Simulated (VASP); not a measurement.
# YIn (Pm-3m) in VASP: a series of runs

YIn is run at these levels: r2SCAN; tasks: relaxation of the atoms, single point.

All numbers are computed with VASP 6.6.1; they aren't measurements. Logs are shortened: lines on timing, memory, paths and dates and some standing lists are left out, and cuts for length are marked.

## Step 1: The cell of the first run

The structure is cubic, space group Pm-3m (No. 221). Conventional cell: a = 3.833 Å, b = 3.833 Å, c = 3.833 Å, α = 90.00°, β = 90.00°, γ = 90.00°. Y (site symmetry m-3m) has 8 In at 3.32 Å and 6 Y at 3.83 Å within 4.4 Å. Within 4.4 Å of In (site symmetry m-3m) lie 8 Y at 3.32 Å and 6 In at 3.83 Å.

## Step 2: Relaxation of the atoms, r2SCAN

Input file POSCAR:

```
YIn
1.0
    3.8327163400      0.0000000000      0.0000000000
    0.0000000000      3.8327163400      0.0000000000
    0.0000000000      0.0000000000      3.8327163400
Y In
1 1
Direct
    0.5000000000      0.5000000000      0.5000000000
    0.0000000000      0.0000000000      0.0000000000
```

Input file INCAR.step1:

```
PREC     = Accurate       # precision mode
ENCUT    = 520            # plane-wave cutoff, eV
ISMEAR   = -1             # smearing method
SIGMA    = 0.1            # smearing width, eV
LREAL    = False          # projectors in reciprocal space
LASPH    = True           # aspherical terms in the spheres
NELM     = 60             # most SCF steps
GGA      = PE             # functional
ALGO     = Normal         # electronic algorithm
EDIFF    = 1E-4           # SCF threshold, eV
LWAVE    = True           # write WAVECAR
LCHARG   = False          # write CHGCAR
```

Input file INCAR.step2:

```
PREC     = Accurate       # precision mode
ENCUT    = 520            # plane-wave cutoff, eV
EDIFF    = 1E-6           # SCF threshold, eV
ISMEAR   = -1             # smearing method
SIGMA    = 0.1            # smearing width, eV
LREAL    = False          # projectors in reciprocal space
LASPH    = True           # aspherical terms in the spheres
NELM     = 60             # most SCF steps
ALGO     = Normal         # electronic algorithm
ISIF     = 2              # what is computed and relaxed
LWAVE    = False          # write WAVECAR
LCHARG   = False          # write CHGCAR
METAGGA  = R2SCAN         # meta-GGA
LMIXTAU  = True         
IBRION   = 2              # ionic algorithm
NSW      = 50             # ionic steps
EDIFFG   = -0.01          # ionic threshold
ISTART   = 1
```

Input file KPOINTS:

```
regular mesh
0
Gamma
  9 9 9
```

Potentials or basis: VASP PAW PBE potentials, release 64 (Y_sv, In_d).

Command:

```sh
$ cat potpaw_PBE.64/Y_sv/POTCAR potpaw_PBE.64/In_d/POTCAR > POTCAR
$ cp INCAR.step1 INCAR
$ mpirun -np 1 vasp_std > vasp.out
$ cp INCAR.step2 INCAR
$ mpirun -np 1 vasp_std > vasp.out
```

OUTCAR:

```text
PREC = Accurate
   ENCUT = 520
   EDIFF = 1E-6
   ISMEAR = -1
   LREAL = False
   LASPH = True
   NELM = 60
   ISIF = 2
   METAGGA = R2SCAN
   IBRION = 2
   NSW = 50
   EDIFFG = -0.01
   ISTART = 1

 ion  position               nearest neighbor table
   1  0.500  0.500  0.500-   2 3.32   2 3.32   2 3.32   2 3.32   2 3.32   2 3.32   2 3.32   2 3.32

   2  0.000  0.000  0.000-   1 3.32   1 3.32   1 3.32   1 3.32   1 3.32   1 3.32   1 3.32   1 3.32

  LATTYP: Found a simple cubic cell.
 ALAT       =     3.8327163400

  Lattice vectors:

 A1 = (   3.8327163400,   0.0000000000,   0.0000000000)
 A2 = (   0.0000000000,   3.8327163400,   0.0000000000)
 A3 = (   0.0000000000,   0.0000000000,   3.8327163400)

Analysis of symmetry for initial positions (statically):
=====================================================================
 Subroutine PRICEL returns:
 Original cell was already a primitive cell.

 Routine SETGRP: Setting up the symmetry group for a
 simple cubic supercell.

 Subroutine GETGRP returns: Found 48 space group operations
 (whereof 48 operations were pure point group operations)
 out of a pool of 48 trial point group operations.

The static configuration has the point symmetry O_h .

Analysis of symmetry for dynamics (positions and initial velocities):
=====================================================================
 Subroutine PRICEL returns:
 Original cell was already a primitive cell.

 Routine SETGRP: Setting up the symmetry group for a
 simple cubic supercell.

 Subroutine GETGRP returns: Found 48 space group operations
 (whereof 48 operations were pure point group operations)
 out of a pool of 48 trial point group operations.

The dynamic configuration has the point symmetry O_h .

 Subroutine INISYM returns: Found 48 space group operations
 (whereof 48 operations are pure point group operations),
 and found     1 'primitive' translations

----------------------------------------------------------------------------------------

                                     Primitive cell

  volume of cell :      56.3015

  direct lattice vectors                    reciprocal lattice vectors
     3.832716340  0.000000000  0.000000000     0.260911560  0.000000000  0.000000000
     0.000000000  3.832716340  0.000000000     0.000000000  0.260911560  0.000000000
     0.000000000  0.000000000  3.832716340     0.000000000  0.000000000  0.260911560

[... 83 lines left out ...]
   EDIFF  = 0.1E-05   stopping-criterion for ELM
   LREAL  =      F    real-space projection
   EDIFFG = -.1E-01   stopping-criterion for IOM
   NSW    =     50    number of steps for IOM
   IBRION =      2    ionic relax: 0-MD 1-quasi-New 2-CG
   NFREE  =      1    steps in history (QN), initial steepest desc. (CG)
   ISIF   =      2    stress and relaxation
   ISYM   =      2    0-nonsym 1-usesym 2-fastsym
   POTIM  = 0.5000    time-step for ionic-motion
   TEBEG  =    0.0;   TEEND  =   0.0 temperature during run
   PSTRESS=    0.0 pullay stress
   NELECT =      24.0000    total number of electrons
   NUPDOWN=      -1.0000    fix difference up-down
   EMIN   =  10.00;   EMAX   =-10.00  energy-range for DOS
   EFERMI =   0.00;   METHOD = LEGACY
   ISMEAR =    -1;   SIGMA  =   0.10  broadening in eV -4-tet -1-fermi 0-gaus
   EFERMI_NEDOS =   21; number of points for ismear=-14 and -15
   IALGO  =     38    algorithm
   IMIX   =      4    mixing-type and parameters
     AMIX     =   0.40;   BMIX     =  1.00
     AMIX_MAG =   1.60;   BMIX_MAG =  1.00
  volume/ion in A,a.u.               =      28.15       189.97
  Fermi-wavevector in a.u.,A,eV,Ry     =   1.232079  2.328292 20.653899  1.518019
  Thomas-Fermi vector in A             =   2.366863
   LORBIT       =      0    0 simple, 1 ext, 2 COOP (PROOUT), +10 PAW based schemes
   METAGGA = R2SCAN    functional components
   LHFCALC =     F    Hartree Fock is set to
   AEXX    =    0.0000 exact exchange contribution
   IVDW    =     0    specifies the selected vdW correction
   LEPSILON=     F    determine dielectric tensor
   LRPA    =     F    only Hartree local field effects (RPA)
 conjugate gradient relaxation of ions
 non-spin polarized calculation
  energy-cutoff  :      520.00
  volume of cell :       56.30
 maximum number of plane-waves:      1528
 NGX is ok and might be reduce to    30
   NGX = 15   NGY = 15   NGZ = 15

 number of electron      23.9999988 magnetization

 Free energy of the ion-electron system (eV)
  ---------------------------------------------------
  ext. energy  EPLUGINS =         0.00000000
  ---------------------------------------------------
  free energy    TOTEN  =       -44.07685127 eV

  energy without entropy =      -44.03965987  energy(sigma->0) =      -44.05825557

 E-fermi :   5.6224     XC(G=0): -10.7628

 val. band max:        5.6080012566   @ k =   0.3333   0.3333   0.3333
 cond. band min:       5.6803715608   @ k =   0.4444   0.1111   0.1111
 fundamental gap:      0.0723703042
 Fermi energy:         5.6224426545

 k-point     1 :       0.0000    0.0000    0.0000
  band No.  band energies     occupation
      1     -39.2215      2.00000
      2     -18.4694      2.00000
      3     -18.4694      2.00000
      4     -18.4694      2.00000
      5      -9.3399      2.00000
      6      -9.3399      2.00000
[... 433 lines left out ...]
      3     -18.5784      2.00000
      4     -18.4625      2.00000
      5      -9.3353      2.00000
      6      -9.2998      2.00000
[... 8 lines left out ...]
     15       7.9099      0.00000
     16       9.6115      0.00000

 [... further k-points ...]

------------------------ aborting loop because EDIFF is reached ----------------------------------------

  FORCE on cell =-STRESS in cart. coord.  units (eV):
  Direction    XX          YY          ZZ          XY          YZ          ZX
  --------------------------------------------------------------------------------------
  -------------------------------------------------------------------------------------
  Total       -1.1264098     -1.1264098     -1.1264098      0.0000000      0.0000000      0.0000000
  in kB      -32.0543491    -32.0543491    -32.0543491      0.0000000      0.0000000      0.0000000
  external PRESSURE =     -32.0543491 kB  Pullay stress =       0.0000000 kB

 VOLUME and BASIS-vectors are now :
 -----------------------------------------------------------------------------
  energy-cutoff  :      520.00
  volume of cell :       56.30
      direct lattice vectors                 reciprocal lattice vectors
     3.832716340  0.000000000  0.000000000     0.260911560  0.000000000  0.000000000
     0.000000000  3.832716340  0.000000000     0.000000000  0.260911560  0.000000000
     0.000000000  0.000000000  3.832716340     0.000000000  0.000000000  0.260911560

 POSITION                                       TOTAL-FORCE (eV/Angst)
 -----------------------------------------------------------------------------------
      1.91636      1.91636      1.91636         0.000000      0.000000      0.000000
      0.00000      0.00000      0.00000         0.000000      0.000000      0.000000
 -----------------------------------------------------------------------------------
    total drift:                                0.000000      0.000000     -0.000000

  FREE ENERGIE OF THE ION-ELECTRON SYSTEM (eV)
  ---------------------------------------------------
  free  energy   TOTEN  =       -44.0768512668 eV

  energy  without entropy=      -44.0396598684  energy(sigma->0) =      -44.05825557

 reached required accuracy - stopping structural energy minimisation
```

OUTCAR.step1:

```text
PREC = Accurate
   ENCUT = 520
   ISMEAR = -1
   LREAL = False
   LASPH = True
[... 678 lines left out ...]
      1.91636      1.91636      1.91636         0.000000      0.000000      0.000000
      0.00000      0.00000      0.00000         0.000000      0.000000      0.000000
 -----------------------------------------------------------------------------------
    total drift:                                0.000000      0.000000     -0.000000

  FREE ENERGIE OF THE ION-ELECTRON SYSTEM (eV)
  ---------------------------------------------------
  free  energy   TOTEN  =        -9.9997156595 eV

  energy  without entropy=       -9.9579310794  energy(sigma->0) =       -9.97882337
```

OSZICAR.step1:

```text
N       E                     dE             d eps       ncg     rms          rms(c)
DAV:   1     0.150854794000E+03    0.15085E+03   -0.12380E+04  1120   0.171E+03
DAV:   2    -0.627107993187E-01   -0.15092E+03   -0.14928E+03  1152   0.375E+02
DAV:   3    -0.102027104197E+02   -0.10140E+02   -0.10104E+02  2080   0.858E+01
DAV:   4    -0.105031271140E+02   -0.30042E+00   -0.29942E+00  1344   0.115E+01
DAV:   5    -0.105168112128E+02   -0.13684E-01   -0.13676E-01  1824   0.210E+00    0.228E+01
DAV:   6    -0.100666057095E+02    0.45021E+00   -0.86341E-01  1280   0.598E+00    0.151E+01
DAV:   7    -0.100216355833E+02    0.44970E-01   -0.95491E-01  1736   0.718E+00    0.287E+00
DAV:   8    -0.100014047400E+02    0.20231E-01   -0.23403E-01  1216   0.284E+00    0.644E-01
DAV:   9    -0.999966385874E+01    0.17409E-02   -0.19477E-02  1400   0.863E-01    0.133E-01
DAV:  10    -0.999971565948E+01   -0.51801E-04   -0.93089E-04  1408   0.274E-01
   1 F= -.99997157E+01 E0= -.99788234E+01  d E =-.417846E-01
```

Wall time 1.7 min (1 thread of Intel Xeon Platinum 8124M at 3.00GHz (Skylake/Cascade Lake), shared host); peak memory 0.2 GiB.

Results:

```
Free energy             : -44.0769 eV
Pressure after relaxing : -3.2 GPa
Band gap on the k mesh  : zero (bands 12 and 13 overlap by 1.70 eV)
```

Final structure:
```cif
data_structure
_symmetry_space_group_name_H-M 'P 1'
_symmetry_Int_Tables_number 1
_cell_length_a 3.8327
_cell_length_b 3.8327
_cell_length_c 3.8327
_cell_angle_alpha 90.000
_cell_angle_beta 90.000
_cell_angle_gamma 90.000
_cell_volume 56.30
loop_
_atom_site_label
_atom_site_type_symbol
_atom_site_fract_x
_atom_site_fract_y
_atom_site_fract_z
_atom_site_occupancy
Y1 Y 0.50000 0.50000 0.50000 1
In1 In 0.00000 0.00000 0.00000 1
```

Levels at points of the mesh, in eV from the Fermi level:
| k point | band 8 | band 9 | band 10 | band 11 | band 12 | band 13 | band 14 | band 15 | band 16 |
| --- | --- | --- | --- | --- | --- | --- | --- | --- | --- |
| (0.00, 0.00, 0.00) | -14.88 | -14.88 | -8.32 | -0.29 | -0.29 | 2.83 | 2.83 | 2.83 | 3.48 |

Caveat: the relaxation stopped at its first step, so nothing moved; the PAW data sets were made with another functional, which shifts forces and pressure a little; spin-orbit coupling is left out, which moves the levels of the heavy elements.

## Step 3: Single point, r2SCAN

This run uses another cell than the first one, of 26.56 Å³/atom.

Input file POSCAR:

```
YIn
1.0
    3.7589918900      0.0000000000      0.0000000000
    0.0000000000      3.7589918900      0.0000000000
    0.0000000000      0.0000000000      3.7589918900
Y In
1 1
Direct
    0.5000000000      0.5000000000      0.5000000000
    0.0000000000      0.0000000000      0.0000000000
```

Input file INCAR.step1:

```
SYSTEM = YIn
PREC = Accurate
ENCUT = 520
ISMEAR = -1
SIGMA = 0.1
LREAL = .False.
LASPH = .True.
NELM = 80
NBANDS = 19
GGA = PE
ALGO = Normal
EDIFF = 1E-4
LWAVE = .True.
LCHARG = .False.
```

Input file INCAR.step2:

```
SYSTEM = YIn
PREC = Accurate
ENCUT = 520
EDIFF = 1E-6
ISMEAR = -1
SIGMA = 0.1
LREAL = .False.
LASPH = .True.
NELM = 80
ALGO = Normal
ISIF = 2
LWAVE = .False.
LCHARG = .False.
METAGGA = R2SCAN
LMIXTAU = .True.
NBANDS = 19
ISTART = 1
```

Input file KPOINTS:

```
Automatic mesh
0
Gamma
  9 9 9
  0 0 0
```

Potentials or basis: VASP PAW PBE potentials, release 64 (Y_sv, In_d).

Command:

```sh
$ cat potpaw_PBE.64/Y_sv/POTCAR potpaw_PBE.64/In_d/POTCAR > POTCAR
$ cp INCAR.step1 INCAR
$ mpirun -np 1 vasp_std > vasp.out
$ cp INCAR.step2 INCAR
$ mpirun -np 1 vasp_std > vasp.out
```

Wall time 91 s (1 thread of Intel Xeon 8481C, shared host); peak memory 0.2 GiB.

The run converged. Its results:

- Free energy: -44.1098 eV
- Pressure: -0.1 GPa
- Band gap on the k mesh: zero (bands 12 and 13 overlap by 1.64 eV)

Levels at points of the mesh, in eV from the Fermi level:
| k point | band 9 | band 10 | band 11 | band 12 | band 13 | band 14 | band 15 | band 16 |
| --- | --- | --- | --- | --- | --- | --- | --- | --- |
| (0.00, 0.00, 0.00) | -14.93 | -8.57 | -0.35 | -0.35 | 3.00 | 3.00 | 3.00 | 3.70 |

Caveat: the PAW data sets were made with another functional, which shifts forces and pressure a little; spin-orbit coupling is left out, which moves the levels of the heavy elements.

(Continued in part 2 of 2.)

The gap in the log of VASP goes by the Fermi energy; the results here count the filled bands.